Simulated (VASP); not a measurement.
# Fe2B: how cutoff and mesh change the moments, part 2 of 2

How far do the magnetic moments of Fe2B depend on cutoff and mesh? The starting structure is a measured crystal structure from the Crystallography Open Database. The reference starts from ferromagnetic moments.

VASP 6.6.1.

Results so far: reference 1.92 μB on Fe; a 5×5×5 mesh 1.96 μB on Fe.

The database entry behind the starting cell differs from later determinations by our own check (0.1 to 0.3 % short, probably kX units), so it need not match the best structure at ambient conditions.

## (4) Run with a 12×12×12 mesh (continued)

Level of this step: PBEsol, spin-polarised from a ferromagnetic start; plane waves and PAW (Fe, B) (VASP).

Parts of OUTCAR (step 4):

```text
  Total       -5.1654273     -5.1654273     -4.3012332      0.0000000      0.0000000      0.0000000
  in kB     -150.1450251   -150.1450251   -125.0252372      0.0000000      0.0000000      0.0000000
  external PRESSURE =    -141.7717625 kB  Pullay stress =       0.0000000 kB

 POSITION                                       TOTAL-FORCE (eV/Angst)
 -----------------------------------------------------------------------------------
      1.69797      0.85153      2.12000         0.032633     -0.032633     -0.000000
     -0.85153      1.69797      2.12000         0.032633      0.032633     -0.000000
      0.85153      1.69797      0.00000        -0.032633      0.032633      0.000000
      3.40103      0.85153      0.00000        -0.032633     -0.032633      0.000000
      0.00000      0.00000      1.06000        -0.000000      0.000000      0.000000
      0.00000      0.00000      3.18000        -0.000000      0.000000      0.000000
 -----------------------------------------------------------------------------------
    total drift:                               -0.000000     -0.000000      0.000000

  FREE ENERGIE OF THE ION-ELECTRON SYSTEM (eV)
  ---------------------------------------------------
  free  energy   TOTEN  =       -51.8509704979 eV

  energy  without entropy=      -51.8519603725  energy(sigma->0) =      -51.85130046

 magnetization (x)
# of ion       s       p       d       tot
------------------------------------------
    1       -0.003  -0.026   1.948   1.918
    2       -0.003  -0.026   1.948   1.918
    3       -0.003  -0.026   1.948   1.918
    4       -0.003  -0.026   1.948   1.918
    5       -0.024  -0.093   0.000  -0.117
    6       -0.024  -0.093   0.000  -0.117
--------------------------------------------------
tot         -0.062  -0.291   7.792   7.438

[... 1 part as in an earlier step ...]

[... 2 further parts left out ...]
[key lines of the parts left out:]
E-fermi :   6.8782
```

A 12×12×12 mesh: the moments inside the Fe spheres have a mean size of 1.92 μB, and the cell carries 7.44 μB, with no gap.

## (5) Run with a cutoff of 550 eV

Against step 2 the input has ENCUT = 550.

Input file INCAR:

```
SYSTEM = Fe2B
PREC = Accurate
ENCUT = 550
EDIFF = 1E-06
NELM = 150
ISMEAR = 1
SIGMA = 0.15
LREAL = .FALSE.
ALGO = Normal
GGA = PS
NBANDS = 28
ISPIN = 2
MAGMOM = 3 3 3 3 0 0
LMAXMIX = 4
LORBIT = 11
LWAVE = .FALSE.
LCHARG = .FALSE.
KPAR = 4
```

Input file POSCAR:

```
Fe2B
1.0
   -2.5495000000      2.5495000000      2.1200000000
    2.5495000000     -2.5495000000      2.1200000000
    2.5495000000      2.5495000000     -2.1200000000
Fe B
4 2
Direct
    0.6670000000      0.8330000000      0.5000000000
    0.8330000000      0.3330000000      0.1660000000
    0.3330000000      0.1670000000      0.5000000000
    0.1670000000      0.6670000000      0.8340000000
    0.2500000000      0.2500000000      0.0000000000
    0.7500000000      0.7500000000      0.0000000000
```

Input file KPOINTS:

```
Automatic mesh
0
Gamma
10 10 10
0 0 0
```

PAW data sets: Fe and B (PBE family, release 64).

Launch:

```bash
$ mpirun -np 4 vasp_std
```

Log:

```text
[... set-up lines as in an earlier step ...]
 entering main loop
       N       E                     dE             d eps       ncg     rms          rms(c)
DAV:   1     0.281064713084E+03    0.28106E+03   -0.17169E+04 11424   0.177E+03
DAV:   2    -0.359061587512E+02   -0.31697E+03   -0.30182E+03 11428   0.371E+02
DAV:   3    -0.599879463604E+02   -0.24082E+02   -0.21912E+02 13176   0.126E+02
DAV:   4    -0.611705415730E+02   -0.11826E+01   -0.11551E+01 15308   0.270E+01
[...]
DAV:  12    -0.518468463261E+02   -0.25228E-05   -0.83681E-05 15188   0.828E-02    0.378E-02
DAV:  13    -0.518468497154E+02   -0.33893E-05   -0.22456E-05 15824   0.396E-02    0.148E-02
DAV:  14    -0.518468500973E+02   -0.38189E-06   -0.30717E-06  9148   0.220E-02
   1 F= -.51846850E+02 E0= -.51846888E+02  d E =0.112601E-03  mag=     7.4298
```

Elapsed: 52 s, on 4 MPI ranks of AMD EPYC 9R45, shared host; peak memory 1.5 GiB.

OUTCAR, selected parts (step 5):

```text
  Total       -5.0524406     -5.0524406     -4.1634531      0.0000000      0.0000000      0.0000000
  in kB     -146.8608080   -146.8608080   -121.0203406      0.0000000      0.0000000      0.0000000
  external PRESSURE =    -138.2473189 kB  Pullay stress =       0.0000000 kB

 POSITION                                       TOTAL-FORCE (eV/Angst)
 -----------------------------------------------------------------------------------
      1.69797      0.85153      2.12000         0.032170     -0.032170     -0.000000
     -0.85153      1.69797      2.12000         0.032170      0.032170     -0.000000
      0.85153      1.69797      0.00000        -0.032170      0.032170     -0.000000
      3.40103      0.85153      0.00000        -0.032170     -0.032170      0.000000
      0.00000      0.00000      1.06000        -0.000000      0.000000     -0.000000
      0.00000      0.00000      3.18000        -0.000000      0.000000     -0.000000
 -----------------------------------------------------------------------------------
    total drift:                               -0.000000     -0.000000      0.000000

  FREE ENERGIE OF THE ION-ELECTRON SYSTEM (eV)
  ---------------------------------------------------
  free  energy   TOTEN  =       -51.8468500973 eV

  energy  without entropy=      -51.8469626982  energy(sigma->0) =      -51.84688763

 magnetization (x)
# of ion       s       p       d       tot
------------------------------------------
    1       -0.003  -0.027   1.945   1.915
    2       -0.003  -0.027   1.945   1.915
    3       -0.003  -0.027   1.945   1.915
    4       -0.003  -0.027   1.945   1.915
    5       -0.024  -0.093   0.000  -0.117
    6       -0.024  -0.093   0.000  -0.117
--------------------------------------------------
tot         -0.062  -0.292   7.782   7.427

[... 1 part as in an earlier step ...]

[... 2 further parts left out ...]
[key lines of the parts left out:]
E-fermi :   6.8801
```

A cutoff of 550 eV: the moments inside the Fe spheres have a mean size of 1.92 μB, and the cell carries 7.43 μB, with no gap.

## (6) The runs compared

```csv
run,mean size of the moment on Fe (μB),cell (μB),gap on the mesh (eV),core minutes
reference,1.92,7.43,none,2.6
a 5×5×5 mesh,1.96,7.63,none,0.667
a 12×12×12 mesh,1.92,7.44,none,4.13
a cutoff of 550 eV,1.92,7.43,none,3.47
```

Core minutes are wall time times ranks of the run shown, on a shared host.

## (7) What came out

```
mean size of the moment on Fe, reference          : 1.92 μB
mean size of the moment on Fe, a 5×5×5 mesh       : 1.96 μB
mean size of the moment on Fe, a 12×12×12 mesh    : 1.92 μB
mean size of the moment on Fe, a cutoff of 550 eV : 1.92 μB
```

What this shows: The Fe moment is 1.92 μB in the reference and moves most with a 5×5×5 mesh, by +0.049 μB. On finer settings it changes by +0.003 μB with a 12×12×12 mesh and +0.000 μB with a cutoff of 550 eV. The functional and the magnetic order aren't tested here. Further runs on this material are not shown.

[Lines on the potential files, build, host, timing and source positions are cut from VASP's logs without a mark.]

[Logs are printed without paths, hosts, clocks, repeated set-up lines and the standing remarks that a program may print on its own settings, such as how far it seeks lower states.]

[Hosts, paths, dates, database ids (printed as entryN), source tags and the programs' standing remarks are cut or masked in the printed files.]
